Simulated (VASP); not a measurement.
# IrOs (P-6m2) in VASP: relaxation of cell and atoms with r2SCAN

Aim: the relaxation of cell and atoms of IrOs with r2SCAN.

Everything below comes from runs of VASP 6.6.1. Logs are shortened: lines on timing, memory, paths and dates and some standing lists are left out, and cuts for length are marked.

## Step 1: The cell of the first run

Symmetry: P-6m2, No. 187, hexagonal system. The conventional cell has a = 2.744 Å, b = 2.744 Å, c = 4.361 Å, α = 90.00°, β = 90.00°, γ = 120.00°. Within 3.6 Å of Os (site symmetry -6m2) lie 6 Ir at 2.70 Å and 6 Os at 2.74 Å. Within 3.6 Å of Ir (site symmetry -6m2) lie 6 Os at 2.70 Å and 6 Ir at 2.74 Å.

## Step 2: Relaxation of cell and atoms, r2SCAN

POSCAR

```
IrOs
1.0
    2.7436214815      0.0000000000      0.0000000000
   -1.3718107407      2.3760459013      0.0000000000
    0.0000000000      0.0000000000      4.3608830100
Os Ir
1 1
Direct
    0.0000000000      0.0000000000      0.0000000000
    0.3333333333      0.6666666667      0.5000000000
```

INCAR.step1

```
PREC     = Accurate       # precision mode
ENCUT    = 600            # plane-wave cutoff, eV
ISMEAR   = -1             # smearing method
SIGMA    = 0.1            # smearing width, eV
LREAL    = F              # projectors in reciprocal space
LASPH    = T              # aspherical terms in the spheres
NELM     = 100            # most SCF steps
GGA      = PE             # functional
ALGO     = Normal         # electronic algorithm
EDIFF    = 1E-4           # SCF threshold, eV
LWAVE    = T              # write WAVECAR
LCHARG   = F              # write CHGCAR
```

INCAR.step2

```
PREC     = Accurate       # precision mode
ENCUT    = 600            # plane-wave cutoff, eV
EDIFF    = 1E-6           # SCF threshold, eV
ISMEAR   = -1             # smearing method
SIGMA    = 0.1            # smearing width, eV
LREAL    = F              # projectors in reciprocal space
LASPH    = T              # aspherical terms in the spheres
NELM     = 100            # most SCF steps
ALGO     = Normal         # electronic algorithm
ISIF     = 3              # what is computed and relaxed
LWAVE    = F              # write WAVECAR
LCHARG   = F              # write CHGCAR
METAGGA  = R2SCAN         # meta-GGA
LMIXTAU  = T            
IBRION   = 2              # ionic algorithm
NSW      = 100            # ionic steps
EDIFFG   = -0.002         # ionic threshold
ISTART   = 1
```

KPOINTS

```
Automatic mesh
0
Gamma
  20 20 12
```

Potentials or basis: VASP PAW PBE potentials, release 64 (Os, Ir).

Launch:

```console
> cat potpaw_PBE.64/Os/POTCAR potpaw_PBE.64/Ir/POTCAR > POTCAR
> cp INCAR.step1 INCAR
> mpirun -np 1 vasp_std > vasp.out
> cp INCAR.step2 INCAR
> mpirun -np 1 vasp_std > vasp.out
```

OUTCAR:

```text
PREC = Accurate
   ENCUT = 600
   EDIFF = 1E-6
   ISMEAR = -1
   LREAL = F
   LASPH = T
   NELM = 100
   ISIF = 3
   METAGGA = R2SCAN
   IBRION = 2
   NSW = 100
   EDIFFG = -0.002
   ISTART = 1

 ion  position               nearest neighbor table
   1  0.000  0.000  0.000-   2 2.70   2 2.70   2 2.70   2 2.70   2 2.70   2 2.70
   2  0.333  0.667  0.500-   1 2.70   1 2.70   1 2.70   1 2.70   1 2.70   1 2.70

  LATTYP: Found a hexagonal cell.
 ALAT       =     2.7436214815
 C/A-ratio  =     1.5894623363

  Lattice vectors:

 A1 = (   2.7436214815,   0.0000000000,   0.0000000000)
 A2 = (  -1.3718107407,   2.3760459013,   0.0000000000)
 A3 = (   0.0000000000,   0.0000000000,   4.3608830100)

Analysis of symmetry for initial positions (statically):
=====================================================================
 Subroutine PRICEL returns:
 Original cell was already a primitive cell.

 Routine SETGRP: Setting up the symmetry group for a
 hexagonal supercell.

 Subroutine GETGRP returns: Found 12 space group operations
 (whereof 12 operations were pure point group operations)
 out of a pool of 24 trial point group operations.

The static configuration has the point symmetry D_3h.

Analysis of symmetry for dynamics (positions and initial velocities):
=====================================================================
 Subroutine PRICEL returns:
 Original cell was already a primitive cell.

 Routine SETGRP: Setting up the symmetry group for a
 hexagonal supercell.

 Subroutine GETGRP returns: Found 12 space group operations
 (whereof 12 operations were pure point group operations)
 out of a pool of 24 trial point group operations.

The dynamic configuration has the point symmetry D_3h.

 Subroutine INISYM returns: Found 12 space group operations
 (whereof 12 operations are pure point group operations),
 and found     1 'primitive' translations

----------------------------------------------------------------------------------------

                                     Primitive cell

  volume of cell :      28.4285

  direct lattice vectors                    reciprocal lattice vectors
     2.743621481  0.000000000  0.000000000     0.364481765  0.210433645  0.000000000
    -1.371810741  2.376045901  0.000000000     0.000000000  0.420867290  0.000000000
     0.000000000  0.000000000  4.360883010     0.000000000  0.000000000  0.229311357

  length of vectors
     2.743621481  2.743621481  4.360883010     0.420867290  0.420867290  0.229311357

  position of ions in fractional coordinates (direct lattice)
     0.000000000  0.000000000  0.000000000
     0.333333333  0.666666667  0.500000000

  ion indices of the primitive-cell ions
   primitive index   ion index
                 1           1
                 2           2

----------------------------------------------------------------------------------------

 KPOINTS: Automatic mesh

Automatic generation of k-mesh.
 Grid dimensions read from file:
 generate k-points for:   20   20   12

 Generating k-lattice:

  Cartesian coordinates                     Fractional coordinates (reciprocal lattice)
     0.018224088  0.010521682  0.000000000     0.050000000  0.000000000  0.000000000
     0.000000000  0.021043365  0.000000000     0.000000000  0.050000000  0.000000000
     0.000000000  0.000000000  0.019109280     0.000000000  0.000000000  0.083333333

  Length of vectors
     0.021043365  0.021043365  0.019109280

  Shift w.r.t. Gamma in fractional coordinates (k-lattice)
     0.000000000  0.000000000  0.000000000

 Subroutine IBZKPT returns following result:
 ===========================================

 Found    308 irreducible k-points:

 Following reciprocal coordinates:
            Coordinates               Weight
  0.000000  0.000000  0.000000      1.000000
  0.050000 -0.000000  0.000000      6.000000
  0.100000 -0.000000  0.000000      6.000000
  0.150000 -0.000000  0.000000      6.000000
  0.200000 -0.000000  0.000000      6.000000
  0.250000  0.000000  0.000000      6.000000
[... 16 lines left out ...]
  0.200000  0.100000  0.000000     12.000000
  0.250000  0.100000  0.000000     12.000000
 [... further k-points ...]
   k-points           NKPTS =    308   k-points in BZ     NKDIM =    308   number of bands    NBANDS=     12
   number of dos      NEDOS =    301   number of ions     NIONS =      2
   total plane-waves  NPLWV =  20736
   dimension x,y,z NGX =    24 NGY =   24 NGZ =   36
   dimension x,y,z NGXF=    48 NGYF=   48 NGZF=   72
   ions per type =               1   1
   NGX,Y,Z   is equivalent  to a cutoff of  14.54, 14.54, 13.72 a.u.
   NGXF,Y,Z  is equivalent  to a cutoff of  29.08, 29.08, 27.45 a.u.
 SYSTEM =  unknown system
   PREC   = accura    normal or accurate (medium, high low for compatibility)
   ISTART =      1    job   : 0-new  1-cont  2-samecut
   ICHARG =      0    charge: 1-file 2-atom 10-const
   ISPIN  =      1    spin polarized calculation?
   LNONCOLLINEAR =      F non collinear calculations
   LSORBIT =      F    spin-orbit coupling
   LASPH  =      T    aspherical Exc in radial PAW
   ENCUT  =  600.0 eV  44.10 Ry    6.64 a.u.   5.48  5.48  8.71*2*pi/ulx,y,z
   NELM   =    100;   NELMIN=  2; NELMDL=  0     # of ELM steps
   EDIFF  = 0.1E-05   stopping-criterion for ELM
   LREAL  =      F    real-space projection
   EDIFFG = -.2E-02   stopping-criterion for IOM
   NSW    =    100    number of steps for IOM
   IBRION =      2    ionic relax: 0-MD 1-quasi-New 2-CG
   NFREE  =      1    steps in history (QN), initial steepest desc. (CG)
   ISIF   =      3    stress and relaxation
   ISYM   =      2    0-nonsym 1-usesym 2-fastsym
   POTIM  = 0.5000    time-step for ionic-motion
   TEBEG  =    0.0;   TEEND  =   0.0 temperature during run
   PSTRESS=    0.0 pullay stress
   NELECT =      17.0000    total number of electrons
   NUPDOWN=      -1.0000    fix difference up-down
   EMIN   =  10.00;   EMAX   =-10.00  energy-range for DOS
   EFERMI =   0.00;   METHOD = LEGACY
   ISMEAR =    -1;   SIGMA  =   0.10  broadening in eV -4-tet -1-fermi 0-gaus
   EFERMI_NEDOS =   21; number of points for ismear=-14 and -15
   IALGO  =     38    algorithm
   IMIX   =      4    mixing-type and parameters
     AMIX     =   0.40;   BMIX     =  1.00
     AMIX_MAG =   1.60;   BMIX_MAG =  1.00
  volume/ion in A,a.u.               =      14.21        95.92
  Fermi-wavevector in a.u.,A,eV,Ry     =   1.379240  2.606387 25.882420  1.902304
  Thomas-Fermi vector in A             =   2.504228
   LORBIT       =      0    0 simple, 1 ext, 2 COOP (PROOUT), +10 PAW based schemes
   METAGGA = R2SCAN    functional components
   LHFCALC =     F    Hartree Fock is set to
   AEXX    =    0.0000 exact exchange contribution
   IVDW    =     0    specifies the selected vdW correction
   LEPSILON=     F    determine dielectric tensor
   LRPA    =     F    only Hartree local field effects (RPA)
 conjugate gradient relaxation of ions
 non-spin polarized calculation
  energy-cutoff  :      600.00
  volume of cell :       28.43
 maximum number of plane-waves:       976
 NGX is ok and might be reduce to    24
   NGX = 11   NGY = 11   NGZ = 17

--------------------------------------- Ionic step        1  -------------------------------------------

 number of electron      17.0000000 magnetization

 Free energy of the ion-electron system (eV)
  ---------------------------------------------------
  ext. energy  EPLUGINS =         0.00000000
  ---------------------------------------------------
  free energy    TOTEN  =      -105.32215815 eV

  energy without entropy =     -105.27303101  energy(sigma->0) =     -105.29759458

------------------------ aborting loop because EDIFF is reached ----------------------------------------

  FORCE on cell =-STRESS in cart. coord.  units (eV):
  Direction    XX          YY          ZZ          XY          YZ          ZX
  --------------------------------------------------------------------------------------
  -------------------------------------------------------------------------------------
  Total       -0.2187200     -0.2187200     -0.1177488     -0.0000000      0.0000000     -0.0000000
  in kB      -12.3266680    -12.3266680     -6.6361100     -0.0000000      0.0000000     -0.0000000
  external PRESSURE =     -10.4298153 kB  Pullay stress =       0.0000000 kB
[... 21 lines left out ...]
  energy  without entropy=     -105.2730310136  energy(sigma->0) =     -105.29759458

--------------------------------------- Ionic step        2  -------------------------------------------

 number of electron      17.0000001 magnetization

 E-fermi :  10.0108     XC(G=0): -15.3902

 val. band max:       10.0087551158   @ k =   0.3000  -0.0000   0.0833
 cond. band min:      10.0150904227   @ k =   0.1000   0.0500   0.5000
 fundamental gap:      0.0063353070
 Fermi energy:        10.0107959336

 k-point     1 :       0.0000    0.0000    0.0000
  band No.  band energies     occupation
      1      -1.7563      2.00000
      2       1.4712      2.00000
      3       6.0227      2.00000
      4       6.0227      2.00000
      5       6.3297      2.00000
      6       7.2462      2.00000
      7       7.2462      2.00000
      8       7.5904      2.00000
      9       7.5904      2.00000
     10       9.4622      1.99174
     11      10.9609      0.00015
     12      10.9609      0.00015
[... 594 lines left out ...]
  energy  without entropy=     -105.2734564513  energy(sigma->0) =     -105.29795581

--------------------------------------- Ionic step        9  -------------------------------------------

 number of electron      17.0000001 magnetization

 Free energy of the ion-electron system (eV)
  ---------------------------------------------------
  ext. energy  EPLUGINS =         0.00000000
  ---------------------------------------------------
  free energy    TOTEN  =      -105.32245588 eV

  energy without entropy =     -105.27344195  energy(sigma->0) =     -105.29794891

 E-fermi :   9.8301     XC(G=0): -15.3168

 val. band max:        9.8281286863   @ k =   0.1500   0.1000   0.5000
 cond. band min:       9.8309301718   @ k =   0.4000  -0.0000   0.1667
 fundamental gap:      0.0028014856
 Fermi energy:         9.8300965913

 k-point     1 :       0.0000    0.0000    0.0000
  band No.  band energies     occupation
      1      -1.8211      2.00000
      2       1.4103      2.00000
      3       5.9077      2.00000
      4       5.9077      2.00000
      5       6.2217      2.00000
      6       7.1123      2.00000
      7       7.1123      2.00000
      8       7.4372      2.00000
      9       7.4372      2.00000
     10       9.3135      1.98865
     11      10.7644      0.00018
     12      10.7644      0.00018
[... 374 lines left out ...]
  FREE ENERGIE OF THE ION-ELECTRON SYSTEM (eV)
  ---------------------------------------------------
  free  energy   TOTEN  =      -105.3224558834 eV

  energy  without entropy=     -105.2734419459  energy(sigma->0) =     -105.29794891

 reached required accuracy - stopping structural energy minimisation
```

Wall time 27 min (1 thread of Intel Xeon Platinum 8488C (Sapphire Rapids), shared host); peak memory 0.31 GiB.

What came out:

```
Free energy                            : -105.3225 eV
Relaxed volume                         : 14.18 Å³/atom
Relaxed cell                           : a = 2.740 Å, b = 2.740 Å, c = 4.361 Å, α = 90.00°, β = 90.00°, γ = 120.00°
Space group after relaxing (to 0.05 Å) : P-6m2 (No. 187)
Energy gained by relaxing              : 0.1 meV/atom
Ionic steps                            : 9
Pressure after relaxing                : 0.0 GPa
```

The path:
| step | energy change (eV) | largest force (eV/Å) | pressure (GPa) | volume (Å³) |
| --- | --- | --- | --- | --- |
| 1 | 0.0000 | 0.0000 | -1.04 | 28.43 |
| 2 | 0.0039 | 0.0000 | 4.48 | 28.05 |
| 3 | -0.0003 | 0.0000 | 0.07 | 28.35 |
| 4 | -0.0003 | 0.0000 | 0.05 | 28.35 |
| 5 | -0.0003 | 0.0000 | 0.03 | 28.35 |
| 6 | -0.0003 | 0.0000 | -0.07 | 28.36 |
| 7 | -0.0003 | 0.0000 | -0.03 | 28.36 |
| 8 | -0.0003 | 0.0000 | 0.08 | 28.35 |
| 9 | -0.0003 | 0.0000 | 0.00 | 28.35 |

Final structure:
```
Os Ir
1.0
     2.74009    0.00000    0.00000
    -1.37005    2.37299    0.00000
     0.00000    0.00000    4.36070
Os Ir
1 1
Direct
  0.00000 0.00000 0.00000
  0.33333 0.66667 0.50000
```

Levels at points of the mesh, in eV from the Fermi level:
```tsv
k point	band 6	band 7	band 8	band 9	band 10	band 11
(0.00, 0.00, 0.00)	-2.72	-2.72	-2.39	-2.39	-0.52	0.93
(0.50, 0.00, 0.00)	-3.33	-2.64	0.66	1.76	2.26	3.45
(0.00, 0.00, 0.50)	-4.00	-3.67	-3.67	-0.35	-0.35	0.48
(0.50, 0.00, 0.50)	-1.44	-0.99	-0.52	0.78	2.26	2.28
```

Caveat: the PAW data sets were made with another functional, which shifts forces and pressure a little; spin-orbit coupling is left out, which moves the levels of the heavy elements.
